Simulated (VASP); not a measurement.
# ScBe5 (P6/mmm) in VASP: a series of runs

The runs below take ScBe5 through single point, with r2SCAN.

Program: VASP 6.6.1. These are calculated values, not measurements. Logs are shortened: lines on timing, memory, paths and dates and some standing lists are left out, and cuts for length are marked.

### 1 The cell of the first run

The structure is hexagonal, space group P6/mmm (No. 191). Conventional cell: a = 4.537 Å, b = 4.537 Å, c = 3.530 Å, α = 90.00°, β = 90.00°, γ = 120.00°. Within 3.6 Å of Sc (site symmetry 6/mmm) lie 18 Be at 2.62 to 2.87 Å and 2 Sc at 3.53 Å. Be (site symmetry -6m2) has 9 Be at 2.20 to 2.62 Å and 3 Sc at 2.62 Å within 2.9 Å. Be (site symmetry mmm) has 8 Be at 2.20 to 2.27 Å and 4 Sc at 2.87 Å within 2.9 Å.

### 2 Single point, r2SCAN

POSCAR

```
ScBe5
1.0
    4.5365604917      0.0000000000      0.0000000000
   -2.2682802458      3.9287766316      0.0000000000
    0.0000000000      0.0000000000      3.5303112100
Sc Be
1 5
Direct
    0.0000000000      0.0000000000      0.0000000000
    0.3333333300      0.6666666700      0.0000000000
    0.6666666700      0.3333333300      0.0000000000
    0.5000000000      0.0000000000      0.5000000000
    0.5000000000      0.5000000000      0.5000000000
    0.0000000000      0.5000000000      0.5000000000
```

INCAR.step1

```
SYSTEM = ScBe5
  PREC = Accurate
  ENCUT = 520
  ISMEAR = 0
  SIGMA = 0.1
  LREAL = .False.
  LASPH = .True.
  NELM = 80
  NBANDS = 20
  GGA = PE
  ALGO = Normal
  EDIFF = 1E-4
  LWAVE = .True.
  LCHARG = .False.
```

INCAR.step2

```
SYSTEM = ScBe5
  PREC = Accurate
  ENCUT = 520
  EDIFF = 1E-6
  ISMEAR = 0
  SIGMA = 0.1
  LREAL = .False.
  LASPH = .True.
  NELM = 80
  ALGO = Normal
  ISIF = 2
  LWAVE = .False.
  LCHARG = .False.
  METAGGA = R2SCAN
  LMIXTAU = .True.
  NBANDS = 20
  ISTART = 1
```

KPOINTS

```
Automatic mesh
0
Gamma
  6 6 6
  0 0 0
```

Potentials or basis: VASP PAW PBE potentials, release 64 (Sc_sv, Be).

On the command line:

```
$ cat potpaw_PBE.64/Sc_sv/POTCAR potpaw_PBE.64/Be/POTCAR > POTCAR
$ cp INCAR.step1 INCAR
$ mpirun -np 1 vasp_std > vasp.out
$ cp INCAR.step2 INCAR
$ mpirun -np 1 vasp_std > vasp.out
```

OUTCAR:

```text
SYSTEM = ScBe5
   PREC = Accurate
   ENCUT = 520
   EDIFF = 1E-6
   ISMEAR = 0
   LREAL = .False.
   LASPH = .True.
   NELM = 80
   ISIF = 2
   METAGGA = R2SCAN
   ISTART = 1

 ion  position               nearest neighbor table
   1  0.000  0.000  0.000-   2 2.62   3 2.62   2 2.62   3 2.62   3 2.62   2 2.62   6 2.87   6 2.87
                             6 2.87   6 2.87   4 2.87   4 2.87   4 2.87   4 2.87   5 2.87   5 2.87
   2  0.333  0.667  0.000-   4 2.20   4 2.20   6 2.20   6 2.20   5 2.20   5 2.20   1 2.62   1 2.62
                             1 2.62
   3  0.667  0.333  0.000-   4 2.20   4 2.20   6 2.20   6 2.20   5 2.20   5 2.20   1 2.62   1 2.62
                             1 2.62
   4  0.500  0.000  0.500-   2 2.20   3 2.20   2 2.20   3 2.20   5 2.27   5 2.27   6 2.27   6 2.27
                             1 2.87   1 2.87   1 2.87   1 2.87
   5  0.500  0.500  0.500-   2 2.20   3 2.20   2 2.20   3 2.20   4 2.27   4 2.27   6 2.27   6 2.27
                             1 2.87   1 2.87   1 2.87   1 2.87
   6  0.000  0.500  0.500-   2 2.20   3 2.20   2 2.20   3 2.20   5 2.27   5 2.27   4 2.27   4 2.27
                             1 2.87   1 2.87   1 2.87   1 2.87

  LATTYP: Found a hexagonal cell.
 ALAT       =     4.5365604917
 C/A-ratio  =     0.7781911465

  Lattice vectors:

 A1 = (   4.5365604917,   0.0000000000,   0.0000000000)
 A2 = (  -2.2682802458,   3.9287766316,   0.0000000000)
 A3 = (   0.0000000000,   0.0000000000,   3.5303112100)

Analysis of symmetry for initial positions (statically):
=====================================================================
 Subroutine PRICEL returns:
 Original cell was already a primitive cell.

 Routine SETGRP: Setting up the symmetry group for a
 hexagonal supercell.

 Subroutine GETGRP returns: Found 24 space group operations
 (whereof 24 operations were pure point group operations)
 out of a pool of 24 trial point group operations.

The static configuration has the point symmetry D_6h.

Analysis of symmetry for dynamics (positions and initial velocities):
=====================================================================
 Subroutine PRICEL returns:
 Original cell was already a primitive cell.

 Routine SETGRP: Setting up the symmetry group for a
 hexagonal supercell.

 Subroutine GETGRP returns: Found 24 space group operations
 (whereof 24 operations were pure point group operations)
 out of a pool of 24 trial point group operations.

The dynamic configuration has the point symmetry D_6h.

 Subroutine INISYM returns: Found 24 space group operations
 (whereof 24 operations are pure point group operations),
 and found     1 'primitive' translations

----------------------------------------------------------------------------------------

                                     Primitive cell

  volume of cell :      62.9212

  direct lattice vectors                    reciprocal lattice vectors
     4.536560492  0.000000000  0.000000000     0.220431316  0.127266080  0.000000000
    -2.268280246  3.928776632  0.000000000     0.000000000  0.254532159  0.000000000
     0.000000000  0.000000000  3.530311210     0.000000000  0.000000000  0.283261146

  length of vectors
     4.536560492  4.536560492  3.530311210     0.254532159  0.254532159  0.283261146

  position of ions in fractional coordinates (direct lattice)
     0.000000000  0.000000000  0.000000000
     0.333333330  0.666666670  0.000000000
     0.666666670  0.333333330  0.000000000
     0.500000000  0.000000000  0.500000000
     0.500000000  0.500000000  0.500000000
     0.000000000  0.500000000  0.500000000

  ion indices of the primitive-cell ions
   primitive index   ion index
                 1           1
                 2           2
                 3           3
                 4           4
                 5           5
                 6           6

----------------------------------------------------------------------------------------

 KPOINTS: Automatic mesh

Automatic generation of k-mesh.
 Grid dimensions read from file:
 generate k-points for:    6    6    6

 Generating k-lattice:

  Cartesian coordinates                     Fractional coordinates (reciprocal lattice)
     0.036738553  0.021211013  0.000000000     0.166666667  0.000000000  0.000000000
     0.000000000  0.042422027  0.000000000     0.000000000  0.166666667  0.000000000
     0.000000000  0.000000000  0.047210191     0.000000000  0.000000000  0.166666667

  Length of vectors
     0.042422027  0.042422027  0.047210191

  Shift w.r.t. Gamma in fractional coordinates (k-lattice)
     0.000000000  0.000000000  0.000000000

 Subroutine IBZKPT returns following result:
 ===========================================

 Found     28 irreducible k-points:

 Following reciprocal coordinates:
            Coordinates               Weight
  0.000000  0.000000  0.000000      1.000000
  0.166667  0.000000  0.000000      6.000000
  0.333333  0.000000  0.000000      6.000000
  0.500000  0.000000  0.000000      3.000000
  0.166667  0.166667  0.000000      6.000000
  0.333333  0.166667  0.000000     12.000000
[... 16 lines left out ...]
  0.166667  0.000000  0.500000      6.000000
  0.333333  0.000000  0.500000      6.000000
 [... further k-points ...]
   k-points           NKPTS =     28   k-points in BZ     NKDIM =     28   number of bands    NBANDS=     20
   number of dos      NEDOS =    301   number of ions     NIONS =      6
   total plane-waves  NPLWV =  36288
   dimension x,y,z NGX =    36 NGY =   36 NGZ =   28
   dimension x,y,z NGXF=    72 NGYF=   72 NGZF=   56
   ions per type =               1   5
   NGX,Y,Z   is equivalent  to a cutoff of  13.19, 13.19, 13.19 a.u.
   NGXF,Y,Z  is equivalent  to a cutoff of  26.38, 26.38, 26.37 a.u.
 SYSTEM =  ScBe5
   PREC   = accura    normal or accurate (medium, high low for compatibility)
   ISTART =      1    job   : 0-new  1-cont  2-samecut
   ICHARG =      0    charge: 1-file 2-atom 10-const
   ISPIN  =      1    spin polarized calculation?
   LNONCOLLINEAR =      F non collinear calculations
   LSORBIT =      F    spin-orbit coupling
   LASPH  =      T    aspherical Exc in radial PAW
   ENCUT  =  520.0 eV  38.22 Ry    6.18 a.u.   8.43  8.43  6.56*2*pi/ulx,y,z
   NELM   =     80;   NELMIN=  2; NELMDL=  0     # of ELM steps
   EDIFF  = 0.1E-05   stopping-criterion for ELM
   LREAL  =      F    real-space projection
   EDIFFG = 0.1E-04   stopping-criterion for IOM
   NSW    =      0    number of steps for IOM
   IBRION =     -1    ionic relax: 0-MD 1-quasi-New 2-CG
   NFREE  =      0    steps in history (QN), initial steepest desc. (CG)
   ISIF   =      2    stress and relaxation
   ISYM   =      2    0-nonsym 1-usesym 2-fastsym
   POTIM  = 0.5000    time-step for ionic-motion
   TEBEG  =    0.0;   TEEND  =   0.0 temperature during run
   PSTRESS=    0.0 pullay stress
   NELECT =      21.0000    total number of electrons
   NUPDOWN=      -1.0000    fix difference up-down
   EMIN   =  10.00;   EMAX   =-10.00  energy-range for DOS
   EFERMI =   0.00;   METHOD = LEGACY
   ISMEAR =     0;   SIGMA  =   0.10  broadening in eV -4-tet -1-fermi 0-gaus
   EFERMI_NEDOS =   21; number of points for ismear=-14 and -15
   IALGO  =     38    algorithm
   IMIX   =      4    mixing-type and parameters
     AMIX     =   0.40;   BMIX     =  1.00
     AMIX_MAG =   1.60;   BMIX_MAG =  1.00
  volume/ion in A,a.u.               =      10.49        70.77
  Fermi-wavevector in a.u.,A,eV,Ry     =   1.135574  2.145924 17.545109  1.289529
  Thomas-Fermi vector in A             =   2.272279
   LORBIT       =      0    0 simple, 1 ext, 2 COOP (PROOUT), +10 PAW based schemes
   METAGGA = R2SCAN    functional components
   LHFCALC =     F    Hartree Fock is set to
   AEXX    =    0.0000 exact exchange contribution
   IVDW    =     0    specifies the selected vdW correction
   LEPSILON=     F    determine dielectric tensor
   LRPA    =     F    only Hartree local field effects (RPA)
 non-spin polarized calculation
 Gauss-broadening in eV      SIGMA  =   0.10
  energy-cutoff  :      520.00
  volume of cell :       62.92
 maximum number of plane-waves:      1719
 NGX is ok and might be reduce to    36
   NGX = 17   NGY = 17   NGZ = 13

 number of electron      21.0000001 magnetization

 Free energy of the ion-electron system (eV)
  ---------------------------------------------------
  ext. energy  EPLUGINS =         0.00000000
  ---------------------------------------------------
  free energy    TOTEN  =       -34.36376368 eV

  energy without entropy =      -34.36199363  energy(sigma->0) =      -34.36287865

 E-fermi :   5.1060     XC(G=0): -11.1408

 val. band max:        4.9725046889   @ k =   0.3333   0.1667   0.5000
 cond. band min:       5.1918926199   @ k =   0.3333   0.3333   0.1667
 fundamental gap:      0.2193879310
 Fermi energy:         5.1060047427

 k-point     1 :       0.0000    0.0000    0.0000
  band No.  band energies     occupation
      1     -45.7931      2.00000
      2     -23.5194      2.00000
      3     -23.5194      2.00000
      4     -23.3841      2.00000
      5      -4.3621      2.00000
      6       1.8027      2.00000
[... 12 lines left out ...]
     19      12.2058      0.00000
     20      12.2058      0.00000

 k-point     2 :       0.1667    0.0000    0.0000
  band No.  band energies     occupation
      1     -45.7930      2.00000
      2     -23.5233      2.00000
      3     -23.5206      2.00000
      4     -23.3836      2.00000
      5      -4.1182      2.00000
      6       0.5153      2.00000
[... 12 lines left out ...]
     19      12.4926      0.00000
     20      13.4860      0.00000
[... 465 lines left out ...]
      3     -23.5071      2.00000
      4     -23.4902      2.00000
      5      -1.7310      2.00000
      6      -1.6013      2.00000
[... 12 lines left out ...]
     19      11.8178      0.00000
     20      12.0211      0.00000

 k-point    24 :       0.3333    0.0000    0.5000
  band No.  band energies     occupation
      1     -45.7850      2.00000
      2     -23.5174      2.00000
      3     -23.5096      2.00000
      4     -23.4893      2.00000
      5      -1.3284      2.00000
      6      -0.8642      2.00000
[... 12 lines left out ...]
     19      12.2684      0.00000
     20      12.8988      0.00000

 [... further k-points ...]

------------------------ aborting loop because EDIFF is reached ----------------------------------------

  FORCE on cell =-STRESS in cart. coord.  units (eV):
  Direction    XX          YY          ZZ          XY          YZ          ZX
  --------------------------------------------------------------------------------------
  -------------------------------------------------------------------------------------
  Total       -0.3832595     -0.3832595      0.0032714     -0.0000000     -0.0000000      0.0000000
  in kB       -9.7590263     -9.7590263      0.0833003     -0.0000000     -0.0000000      0.0000000
  external PRESSURE =      -6.4782507 kB  Pullay stress =       0.0000000 kB

 VOLUME and BASIS-vectors are now :
 -----------------------------------------------------------------------------
  energy-cutoff  :      520.00
  volume of cell :       62.92
      direct lattice vectors                 reciprocal lattice vectors
     4.536560492  0.000000000  0.000000000     0.220431316  0.127266080  0.000000000
    -2.268280246  3.928776632  0.000000000     0.000000000  0.254532159  0.000000000
     0.000000000  0.000000000  3.530311210     0.000000000  0.000000000  0.283261146

 POSITION                                       TOTAL-FORCE (eV/Angst)
 -----------------------------------------------------------------------------------
      0.00000      0.00000      0.00000         0.000000      0.000000      0.000000
     -0.00000      2.61918      0.00000        -0.000000     -0.000000      0.000000
      2.26828      1.30959      0.00000         0.000000      0.000000     -0.000000
      2.26828      0.00000      1.76516         0.000000      0.000000      0.000000
      1.13414      1.96439      1.76516         0.000000      0.000000      0.000000
     -1.13414      1.96439      1.76516         0.000000      0.000000      0.000000
 -----------------------------------------------------------------------------------
    total drift:                               -0.000000      0.000000     -0.000000

  FREE ENERGIE OF THE ION-ELECTRON SYSTEM (eV)
  ---------------------------------------------------
  free  energy   TOTEN  =       -34.3637636754 eV

  energy  without entropy=      -34.3619936332  energy(sigma->0) =      -34.36287865
```

Run time: 3.3 min. Hardware: 1 thread of AMD EPYC 7R43 (Zen 3), shared host; peak memory 0.17 GiB.

What came out:

| Item | Value |
| --- | --- |
| Free energy | -34.3638 eV |
| Pressure | -0.6 GPa |
| Band gap on the k mesh | zero (an odd number of electrons rules out a gap without spin polarisation) |

Levels at points of the mesh, in eV from the Fermi level:
```csv
k point,band 9,band 10,band 11,band 12,band 13,band 14
"(0.00, 0.00, 0.00)",-1.47,-0.71,-0.71,0.10,2.94,2.94
"(0.50, 0.00, 0.00)",-0.93,0.75,0.96,1.54,2.42,3.04
"(0.00, 0.00, 0.50)",-2.18,-1.01,-1.01,3.64,4.06,4.06
"(0.50, 0.00, 0.50)",-1.50,-1.38,-1.18,1.07,1.91,3.23
```

Caveat: the PAW data sets were made with another functional, which shifts forces and pressure a little.

### 3 Single point, r2SCAN

This run uses another cell than the first one, of 10.41 Å³/atom.

POSCAR

```
ScBe5
1.0
    4.5266734824      0.0000000000      0.0000000000
   -2.2633367412      3.9202142304      0.0000000000
    0.0000000000      0.0000000000      3.5182809226
Sc Be
1 5
Direct
    0.0000000000      0.0000000000      0.0000000000
    0.3333333333      0.6666666667      0.0000000000
    0.6666666667      0.3333333333      0.0000000000
    0.5000000000      0.0000000000      0.5000000000
    0.5000000000      0.5000000000      0.5000000000
    0.0000000000      0.5000000000      0.5000000000
```

INCAR.step1

```
SYSTEM = ScBe5
ALGO = Normal
EDIFF = 1E-4
ENCUT = 520
GGA = PE
ISMEAR = 0
LASPH = .TRUE.
LCHARG = .FALSE.
LREAL = .FALSE.
LWAVE = .TRUE.
NBANDS = 20
NELM = 100
PREC = Accurate
SIGMA = 0.1
```

INCAR.step2

```
SYSTEM = ScBe5
ALGO = Normal
EDIFF = 1E-6
ENCUT = 520
ISIF = 2
ISMEAR = 0
ISTART = 1
LASPH = .TRUE.
LCHARG = .FALSE.
LMIXTAU = .TRUE.
LREAL = .FALSE.
LWAVE = .FALSE.
METAGGA = R2SCAN
NBANDS = 20
NELM = 100
PREC = Accurate
SIGMA = 0.1
```

KPOINTS

```
k-points
0
G
  12 12 10
  0 0 0
```

Potentials or basis: VASP PAW PBE potentials, release 64 (Sc_sv, Be).

On the command line:

```
$ cat potpaw_PBE.64/Sc_sv/POTCAR potpaw_PBE.64/Be/POTCAR > POTCAR
$ cp INCAR.step1 INCAR
$ mpirun -np 1 vasp_std > vasp.out
$ cp INCAR.step2 INCAR
$ mpirun -np 1 vasp_std > vasp.out
```

Wall time 12 min (1 thread of AMD EPYC 7R43 (Zen 3), shared host); peak memory 0.24 GiB.

The run converged. Its results:

```yaml
Free_energy: -34.3274 eV
Pressure: 0.3 GPa
Band_gap_on_the_k_mesh: zero (an odd number of electrons rules out a gap without spin polarisation)
```

Levels at points of the mesh, in eV from the Fermi level:
```
           k point  band 9  band 10  band 11  band 12  band 13  band 14
(0.00, 0.00, 0.00)   -1.49    -0.73    -0.73     0.07     2.98     2.98
(0.50, 0.00, 0.00)   -0.95     0.72     0.95     1.53     2.45     3.05
(0.00, 0.00, 0.50)   -2.21    -1.04    -1.04     3.65     4.07     4.07
(0.50, 0.00, 0.50)   -1.53    -1.40    -1.21     1.07     1.92     3.25
```

Caveat: the PAW data sets were made with another functional, which shifts forces and pressure a little.
